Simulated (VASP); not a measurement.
Here is a VASP 6.6.1 calculation.

Contents of INCAR:

```
  PREC = Accurate
  ENCUT = 520
  EDIFF = 1E-6
  ISMEAR = 0
  SIGMA = 0.05
  LREAL = False
  LASPH = True
  NELM = 150
  ALGO = Normal
  ISIF = 2
  LWAVE = False
  LCHARG = False
  ISPIN = 2
  MAGMOM = 0 0 0 0 3 3 0 0 0 0 0 0 0 0
  LORBIT = 11
  LMAXMIX = 4
  LDAU = True
  LDAUTYPE = 2
  LDAUL = -1 2 -1
  LDAUU = 0 3.3 0
  LDAUJ = 0 0 0
  LDAUPRINT = 1
  GGA = PE
  NBANDS = 56
```

Contents of KPOINTS:

```
regular mesh
0
Gamma
  4 4 4
```

Contents of POSCAR:

```
Al2CoO4
1.0
    0.0000000000      4.0402036295      4.0402036295
    4.0402036295      0.0000000000      4.0402036295
    4.0402036295      4.0402036295      0.0000000000
Al Co O
4 2 8
Direct
    0.6250000000      0.1250000000      0.6250000000
    0.1250000000      0.6250000000      0.6250000000
    0.6250000000      0.6250000000      0.1250000000
    0.6250000000      0.6250000000      0.6250000000
    0.0000000000      0.0000000000      0.0000000000
    0.2500000000      0.2500000000      0.2500000000
    0.3894718400      0.8315844900      0.3894718400
    0.8605281600      0.8605281600      0.8605281600
    0.3894718400      0.3894718400      0.8315844900
    0.8315844900      0.3894718400      0.3894718400
    0.4184155100      0.8605281600      0.8605281600
    0.8605281600      0.8605281600      0.4184155100
    0.3894718400      0.3894718400      0.3894718400
    0.8605281600      0.4184155100      0.8605281600
```

Potentials or basis: VASP PAW PBE potentials, release 64 (Al, Co, O).

Launch:

```console
$ cat potpaw_PBE.64/Al/POTCAR potpaw_PBE.64/Co/POTCAR potpaw_PBE.64/O/POTCAR > POTCAR
$ mpirun -np 1 vasp_std > vasp.out
```

Q: What does it give for the band gap on the k mesh?

A: 3.22 eV, indirect (least direct gap 3.37 eV).

Q: Predict the largest force.

A: 0.199 eV/Å.

Q: Estimate the net moment.

A: 6.00 μB per cell.

Eigenvalues of the final occupation matrices:
| site | spin | trace | eigenvalues |
| --- | --- | --- | --- |
| site 5 d | 1 | 4.91 | 0.97 0.97 0.99 0.99 0.99 |
| site 5 d | 2 | 2.28 | 0.12 0.12 0.12 0.96 0.96 |
| site 6 d | 1 | 4.91 | 0.97 0.97 0.99 0.99 0.99 |
| site 6 d | 2 | 2.28 | 0.12 0.12 0.12 0.96 0.96 |

A k mesh can miss the band edges. The state reached can hang on the start; a lower one may exist.

Time and hardware: the PBE+U single point behind this (14 atoms in its input) took 2.9 min on one MPI rank of Intel Xeon Platinum 8259CL (Skylake/Cascade Lake). The host was shared, so the time is rough.
